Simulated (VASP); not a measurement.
# Si32B (a cell with a defect) in VASP: single point with PBE

Aim: the single point of Si32B (a cell with a defect) with PBE.

Everything below comes from runs of VASP 6.6.1. Logs are shortened: lines on timing, memory, paths and dates and some standing lists are left out, and cuts for length are marked.

### Step 1. The cell of the first run

The cell holds a defect, 33 atoms: a = 9.474 Å, b = 9.474 Å, c = 9.474 Å, α = 109.47°, β = 109.47°, γ = 109.47°.

### Step 2. Single point, PBE

File INCAR:

```
SYSTEM = Si32B
PREC = Accurate
ENCUT = 420
EDIFF = 1E-6
ISMEAR = -1
SIGMA = 0.01
LREAL = Auto
LASPH = .TRUE.
NELM = 120
ALGO = Normal
ISIF = 2
LWAVE = .FALSE.
LCHARG = .FALSE.
GGA = PE
NELECT = 132.0
NBANDS = 88
GGA_COMPAT = .FALSE.
```

File KPOINTS:

```
Automatic mesh
0
Gamma
  1 1 1
  0.25 0.25 0.25
```

File POSCAR:

```
Si32B
1.0
   -5.4697269702      5.4697269702      5.4697269702
    5.4697269702     -5.4697269702      5.4697269702
    5.4697269702      5.4697269702     -5.4697269702
Si B
32 1
Direct
   -0.0191035088     -0.0186424381      0.2302030222
    0.0059872684      0.2575207459      0.0038534485
   -0.0080382562      0.5024871808      0.7523813693
    0.0077036348      0.7528116365      0.4962430242
    0.2562590517      0.0048853740      0.0027907633
    0.2505288466      0.2507611902      0.7514269413
    0.2270990348      0.4865982834      0.4955719695
    0.2526432785      0.7486906034      0.2459037785
    0.5031565808     -0.0068273738      0.7533240314
    0.4847238078      0.2217853351      0.4939259315
    0.5148862870      0.5149104986      0.2634501158
    0.4939999011      0.7435646808     -0.0098791190
    0.7530701602      0.0070824910      0.4961140073
    0.7491425936      0.2528955638      0.2463064991
    0.7439680388      0.4943781666     -0.0096691005
    0.7673411612      0.7695406718      0.7339459891
    0.0015324048      0.0012278146      0.4950292156
   -0.0083992918      0.2392506172      0.2417800193
   -0.0017556446      0.5017619769      0.0022040271
    0.0142934928      0.7588615307      0.7493975142
    0.2372761796     -0.0106673514      0.2400356243
    0.2594472751      0.2593001615      0.0099618238
    0.2365733596      0.4962575383      0.7486115704
    0.2558980990      0.7466272937      0.4971573413
    0.5018080827     -0.0020722465      0.0022554945
    0.4961255092      0.2368068123      0.7492573016
    0.4755982369      0.4723756238      0.6196686888
    0.5052995194      0.7547382122      0.2462097116
    0.7600421151      0.0172874994      0.7507647120
    0.7458552406      0.2542995634      0.4964873184
    0.7551518915      0.5055399631      0.2465840679
    0.7231103845      0.7232331090     -0.0455092209
    0.5742550692      0.5754832775      0.5036924008
```

Potentials or basis: VASP PAW PBE potentials, release 64 (Si, B).

Launch:

```
$ cat potpaw_PBE.64/Si/POTCAR potpaw_PBE.64/B/POTCAR > POTCAR
$ mpirun -np 1 vasp_std > vasp.out
```

OUTCAR:

```text
SYSTEM = Si32B
   PREC = Accurate
   ENCUT = 420
   EDIFF = 1E-6
   ISMEAR = -1
   LREAL = Auto
   LASPH = .TRUE.
   NELM = 120
   ISIF = 2
   GGA = PE
   NELECT = 132.0

 ion  position               nearest neighbor table
   1  0.981  0.981  0.230-  21 2.37  18 2.37  17 2.39  32 2.50
   2  0.006  0.258  0.004-  29 2.34  19 2.34  18 2.36  22 2.38
   3  0.992  0.502  0.752-  23 2.35  19 2.35  30 2.37  20 2.38
   4  0.008  0.753  0.496-  20 2.36  31 2.37  24 2.37  17 2.38
   5  0.256  0.005  0.003-  20 2.34  25 2.35  21 2.36  22 2.38
   6  0.251  0.251  0.751-  26 2.38  23 2.38  17 2.38  22 2.40
   7  0.227  0.487  0.496-  27 2.33  18 2.33  23 2.34  24 2.38
   8  0.253  0.749  0.246-  21 2.35  19 2.35  28 2.37  24 2.38
   9  0.503  0.993  0.753-  26 2.34  25 2.35  24 2.37  29 2.38
  10  0.485  0.222  0.494-  27 2.32  21 2.32  26 2.34  30 2.38
  11  0.515  0.515  0.263-  33 1.97  28 2.36  31 2.36  22 2.41
  12  0.494  0.744  0.990-  25 2.35  28 2.36  23 2.36  32 2.36
  13  0.753  0.007  0.496-  29 2.36  30 2.36  28 2.37  17 2.38
  14  0.749  0.253  0.246-  18 2.36  25 2.36  31 2.37  30 2.38
  15  0.744  0.494  0.990-  19 2.35  31 2.36  26 2.36  32 2.36
  16  0.767  0.770  0.734-  33 1.98  29 2.32  20 2.33  32 2.41  27 2.74
  17  0.002  0.001  0.495-  13 2.38   4 2.38   6 2.38   1 2.39
  18  0.992  0.239  0.242-   7 2.33  14 2.36   2 2.36   1 2.37
  19  0.998  0.502  0.002-   2 2.34   3 2.35  15 2.35   8 2.35
  20  0.014  0.759  0.749-  16 2.33   5 2.34   4 2.36   3 2.38
  21  0.237  0.989  0.240-  10 2.32   8 2.35   5 2.36   1 2.37
  22  0.259  0.259  0.010-   2 2.38   5 2.38   6 2.40  11 2.41
  23  0.237  0.496  0.749-   7 2.34   3 2.35  12 2.36   6 2.38  27 2.94
  24  0.256  0.747  0.497-   4 2.37   9 2.37   8 2.38   7 2.38
  25  0.502  0.998  0.002-   9 2.35  12 2.35   5 2.35  14 2.36
  26  0.496  0.237  0.749-  10 2.34   9 2.34  15 2.36   6 2.38  27 2.91
  27  0.476  0.472  0.620-  33 1.96  10 2.32   7 2.33  32 2.74  16 2.74  26 2.91  23 2.94
  28  0.505  0.755  0.246-  12 2.36  11 2.36  13 2.37   8 2.37
  29  0.760  0.017  0.751-  16 2.32   2 2.34  13 2.36   9 2.38
  30  0.746  0.254  0.496-  13 2.36   3 2.37  14 2.38  10 2.38
  31  0.755  0.506  0.247-  15 2.36  11 2.36   4 2.37  14 2.37
  32  0.723  0.723  0.954-  12 2.36  15 2.36  16 2.41   1 2.50  27 2.74
  33  0.574  0.575  0.504-  27 1.96  11 1.97  16 1.98

  LATTYP: Found a body centered cubic cell.
 ALAT       =    10.9394539404

  Lattice vectors:

 A1 = (  -5.4697269702,   5.4697269702,   5.4697269702)
 A2 = (   5.4697269702,  -5.4697269702,   5.4697269702)
 A3 = (   5.4697269702,   5.4697269702,  -5.4697269702)

Analysis of symmetry for initial positions (statically):
=====================================================================
 Subroutine PRICEL returns:
 Original cell was already a primitive cell.

 Routine SETGRP: Setting up the symmetry group for a
 body centered cubic supercell.

 Subroutine GETGRP returns: Found  1 space group operations
 (whereof  1 operations were pure point group operations)
 out of a pool of 48 trial point group operations.

The static configuration has the point symmetry C_1 .

Analysis of symmetry for dynamics (positions and initial velocities):
=====================================================================
 Subroutine PRICEL returns:
 Original cell was already a primitive cell.

 Routine SETGRP: Setting up the symmetry group for a
 body centered cubic supercell.

 Subroutine GETGRP returns: Found  1 space group operations
 (whereof  1 operations were pure point group operations)
 out of a pool of 48 trial point group operations.

The dynamic configuration has the point symmetry C_1 .

 Subroutine INISYM returns: Found  1 space group operations
 (whereof  1 operations are pure point group operations),
 and found     1 'primitive' translations

----------------------------------------------------------------------------------------

                                     Primitive cell

  volume of cell :     654.5713

  direct lattice vectors                    reciprocal lattice vectors
    -5.469726970  5.469726970  5.469726970     0.000000000  0.091412241  0.091412241
     5.469726970 -5.469726970  5.469726970     0.091412241  0.000000000  0.091412241
     5.469726970  5.469726970 -5.469726970     0.091412241  0.091412241  0.000000000

  length of vectors
     9.473845016  9.473845016  9.473845016     0.129276431  0.129276431  0.129276431

  position of ions in fractional coordinates (direct lattice)
     0.980896491  0.981357562  0.230203022
     0.005987268  0.257520746  0.003853449
     0.991961744  0.502487181  0.752381369
     0.007703635  0.752811636  0.496243024
     0.256259052  0.004885374  0.002790763
     0.250528847  0.250761190  0.751426941
[... 25 lines left out ...]
     0.723110385  0.723233109  0.954490779
     0.574255069  0.575483277  0.503692401

  ion indices of the primitive-cell ions
   primitive index   ion index
                 1           1
                 2           2
                 3           3
                 4           4
                 5           5
                 6           6
[... 25 lines left out ...]
                32          32
                33          33

----------------------------------------------------------------------------------------

 KPOINTS: Automatic mesh

Automatic generation of k-mesh.
 Grid dimensions read from file:
 generate k-points for:    1    1    1

 Generating k-lattice:

  Cartesian coordinates                     Fractional coordinates (reciprocal lattice)
     0.000000000  0.091412241  0.091412241     1.000000000  0.000000000  0.000000000
     0.091412241  0.000000000  0.091412241     0.000000000  1.000000000  0.000000000
     0.091412241  0.091412241  0.000000000     0.000000000  0.000000000  1.000000000

  Length of vectors
     0.129276431  0.129276431  0.129276431

  Shift w.r.t. Gamma in fractional coordinates (k-lattice)
     0.250000000  0.250000000  0.250000000

 Subroutine IBZKPT returns following result:
 ===========================================

 Found      1 irreducible k-points:

 Following reciprocal coordinates:
            Coordinates               Weight
  0.250000  0.250000  0.250000      2.000000
   k-points           NKPTS =      1   k-points in BZ     NKDIM =      1   number of bands    NBANDS=     88
   number of dos      NEDOS =    301   number of ions     NIONS =     33
   total plane-waves  NPLWV = 262144
   dimension x,y,z NGX =    64 NGY =   64 NGZ =   64
   dimension x,y,z NGXF=   128 NGYF=  128 NGZF=  128
   ions per type =              32   1
   NGX,Y,Z   is equivalent  to a cutoff of  11.23, 11.23, 11.23 a.u.
   NGXF,Y,Z  is equivalent  to a cutoff of  22.46, 22.46, 22.46 a.u.
 SYSTEM =  Si32B
   PREC   = accura    normal or accurate (medium, high low for compatibility)
   ISTART =      0    job   : 0-new  1-cont  2-samecut
   ICHARG =      2    charge: 1-file 2-atom 10-const
   ISPIN  =      1    spin polarized calculation?
   LNONCOLLINEAR =      F non collinear calculations
   LSORBIT =      F    spin-orbit coupling
   LASPH  =      T    aspherical Exc in radial PAW
   ENCUT  =  420.0 eV  30.87 Ry    5.56 a.u.  15.83 15.83 15.83*2*pi/ulx,y,z
   NELM   =    120;   NELMIN=  2; NELMDL= -5     # of ELM steps
   EDIFF  = 0.1E-05   stopping-criterion for ELM
   LREAL  =      T    real-space projection
   EDIFFG = 0.1E-04   stopping-criterion for IOM
   NSW    =      0    number of steps for IOM
   IBRION =     -1    ionic relax: 0-MD 1-quasi-New 2-CG
   NFREE  =      0    steps in history (QN), initial steepest desc. (CG)
   ISIF   =      2    stress and relaxation
   ISYM   =      2    0-nonsym 1-usesym 2-fastsym
   POTIM  = 0.5000    time-step for ionic-motion
   TEBEG  =    0.0;   TEEND  =   0.0 temperature during run
   PSTRESS=    0.0 pullay stress
   NELECT =     132.0000    total number of electrons
   NUPDOWN=      -1.0000    fix difference up-down
   EMIN   =  10.00;   EMAX   =-10.00  energy-range for DOS
   EFERMI =   0.00;   METHOD = LEGACY
   ISMEAR =    -1;   SIGMA  =   0.01  broadening in eV -4-tet -1-fermi 0-gaus
   EFERMI_NEDOS =   21; number of points for ismear=-14 and -15
   IALGO  =     38    algorithm
   IMIX   =      4    mixing-type and parameters
     AMIX     =   0.40;   BMIX     =  1.00
     AMIX_MAG =   1.60;   BMIX_MAG =  1.00
  volume/ion in A,a.u.               =      19.84       133.86
  Fermi-wavevector in a.u.,A,eV,Ry     =   0.960020  1.814176 12.539664  0.921639
  Thomas-Fermi vector in A             =   2.089268
   LORBIT       =      0    0 simple, 1 ext, 2 COOP (PROOUT), +10 PAW based schemes
   GGA     = PE    functional components
   LHFCALC =     F    Hartree Fock is set to
   AEXX    =    0.0000 exact exchange contribution
   IVDW    =     0    specifies the selected vdW correction
   LEPSILON=     F    determine dielectric tensor
   LRPA    =     F    only Hartree local field effects (RPA)
 non-spin polarized calculation
  energy-cutoff  :      420.00
  volume of cell :      654.57
 maximum number of plane-waves:     12788
 NGX is ok and might be reduce to    64
   NGX = 31   NGY = 31   NGZ = 31

 number of electron     132.0000000 magnetization

 Free energy of the ion-electron system (eV)
  ---------------------------------------------------
  ext. energy  EPLUGINS =         0.00000000
  ---------------------------------------------------
  free energy    TOTEN  =      -168.50694650 eV

  energy without entropy =     -168.50694650  energy(sigma->0) =     -168.50694650

 E-fermi :   6.0611     XC(G=0):  -9.4193

 val. band max:        5.7804165067   @ k =   0.2500   0.2500   0.2500
 cond. band min:       6.5116715828   @ k =   0.2500   0.2500   0.2500
 fundamental gap:      0.7312550760
 Fermi energy:         6.0611260650

 k-point     1 :       0.2500    0.2500    0.2500
  band No.  band energies     occupation
      1      -5.6734      2.00000
      2      -5.4282      2.00000
      3      -5.4089      2.00000
      4      -5.3348      2.00000
      5      -3.8790      2.00000
      6      -3.7157      2.00000
[... 70 lines left out ...]
     77       7.4320      0.00000
     78       7.5017      0.00000
 [bands above 78 left out]

------------------------ aborting loop because EDIFF is reached ----------------------------------------

  FORCE on cell =-STRESS in cart. coord.  units (eV):
  Direction    XX          YY          ZZ          XY          YZ          ZX
  --------------------------------------------------------------------------------------
  -------------------------------------------------------------------------------------
  Total       12.1455698     11.8189953     20.3394765     -1.3068956      0.2828784      1.2123644
  in kB       29.7284002     28.9290522     49.7844160     -3.1988550      0.6923943      2.9674732
  external PRESSURE =      36.1472895 kB  Pullay stress =       0.0000000 kB

 VOLUME and BASIS-vectors are now :
 -----------------------------------------------------------------------------
  energy-cutoff  :      420.00
  volume of cell :      654.57
      direct lattice vectors                 reciprocal lattice vectors
    -5.469726970  5.469726970  5.469726970     0.000000000  0.091412241  0.091412241
     5.469726970 -5.469726970  5.469726970     0.091412241  0.000000000  0.091412241
     5.469726970  5.469726970 -5.469726970     0.091412241  0.091412241  0.000000000

 POSITION                                       TOTAL-FORCE (eV/Angst)
 -----------------------------------------------------------------------------------
      1.26167      1.25663      9.47385         0.005902      0.006000      0.011655
      1.39690     -1.35474      1.42024         0.001063      0.006871     -0.004567
      1.43803      6.79261      4.05891         0.001696      0.005290      0.000833
      6.78985     -1.36122      1.44550        -0.000216      0.000196     -0.002097
     -1.35968      1.39021      1.41312        -0.008553      0.004719     -0.002471
      4.11137      4.10883     -1.36818         0.001071      0.000119      0.015289
[... 25 lines left out ...]
      5.22148      5.22013      2.69030        -0.001323     -0.004032     -0.015268
      2.76178      2.74834      3.53369        -0.004396     -0.014043      0.010399
 -----------------------------------------------------------------------------------
    total drift:                               -0.001295      0.000285      0.000370

  FREE ENERGIE OF THE ION-ELECTRON SYSTEM (eV)
  ---------------------------------------------------
  free  energy   TOTEN  =      -168.5069464959 eV

  energy  without entropy=     -168.5069464959  energy(sigma->0) =     -168.50694650
```

Wall time 1.9 min (1 thread of Intel Xeon 8481C, shared host); peak memory 0.55 GiB.

What came out:

* Free energy: -168.5069 eV
* Largest force: 0.034 eV/Å

Forces on the atoms (eV/Å):
```
Si   0.006  0.006  0.012
Si   0.001  0.007 -0.005
Si   0.002  0.005  0.001
Si   0.000  0.000 -0.002
Si  -0.009  0.005 -0.002
Si   0.001  0.000  0.015
Si  -0.010 -0.011 -0.020
Si  -0.003  0.001 -0.001
Si  -0.003  0.010 -0.007
Si   0.010  0.004  0.007
Si  -0.011 -0.009  0.016
Si  -0.002  0.003 -0.001
Si   0.000  0.000 -0.004
Si  -0.014  0.002  0.001
Si   0.000 -0.003 -0.004
Si  -0.012  0.031 -0.005
Si  -0.001 -0.001 -0.007
Si   0.010 -0.003  0.003
Si   0.001 -0.009 -0.002
Si   0.013  0.004  0.010
Si  -0.001 -0.003  0.009
Si  -0.004  0.000 -0.012
Si   0.002  0.004  0.003
Si   0.006 -0.002 -0.001
Si   0.009 -0.003 -0.003
Si   0.001  0.000  0.009
Si   0.017 -0.016 -0.012
Si   0.006  0.004  0.004
Si  -0.007 -0.011 -0.001
Si   0.002  0.002  0.003
Si  -0.002  0.001  0.003
Si  -0.001 -0.004 -0.015
B   -0.004 -0.014  0.010
```

Caveat: the k points lie up to 0.81 Å⁻¹ apart, too coarse for converged energies, forces and pressures; the cell carries a net charge on a neutralising background, which shifts energy and pressure; the cell is charged against a uniform background, so pressure and absolute levels hang on convention.
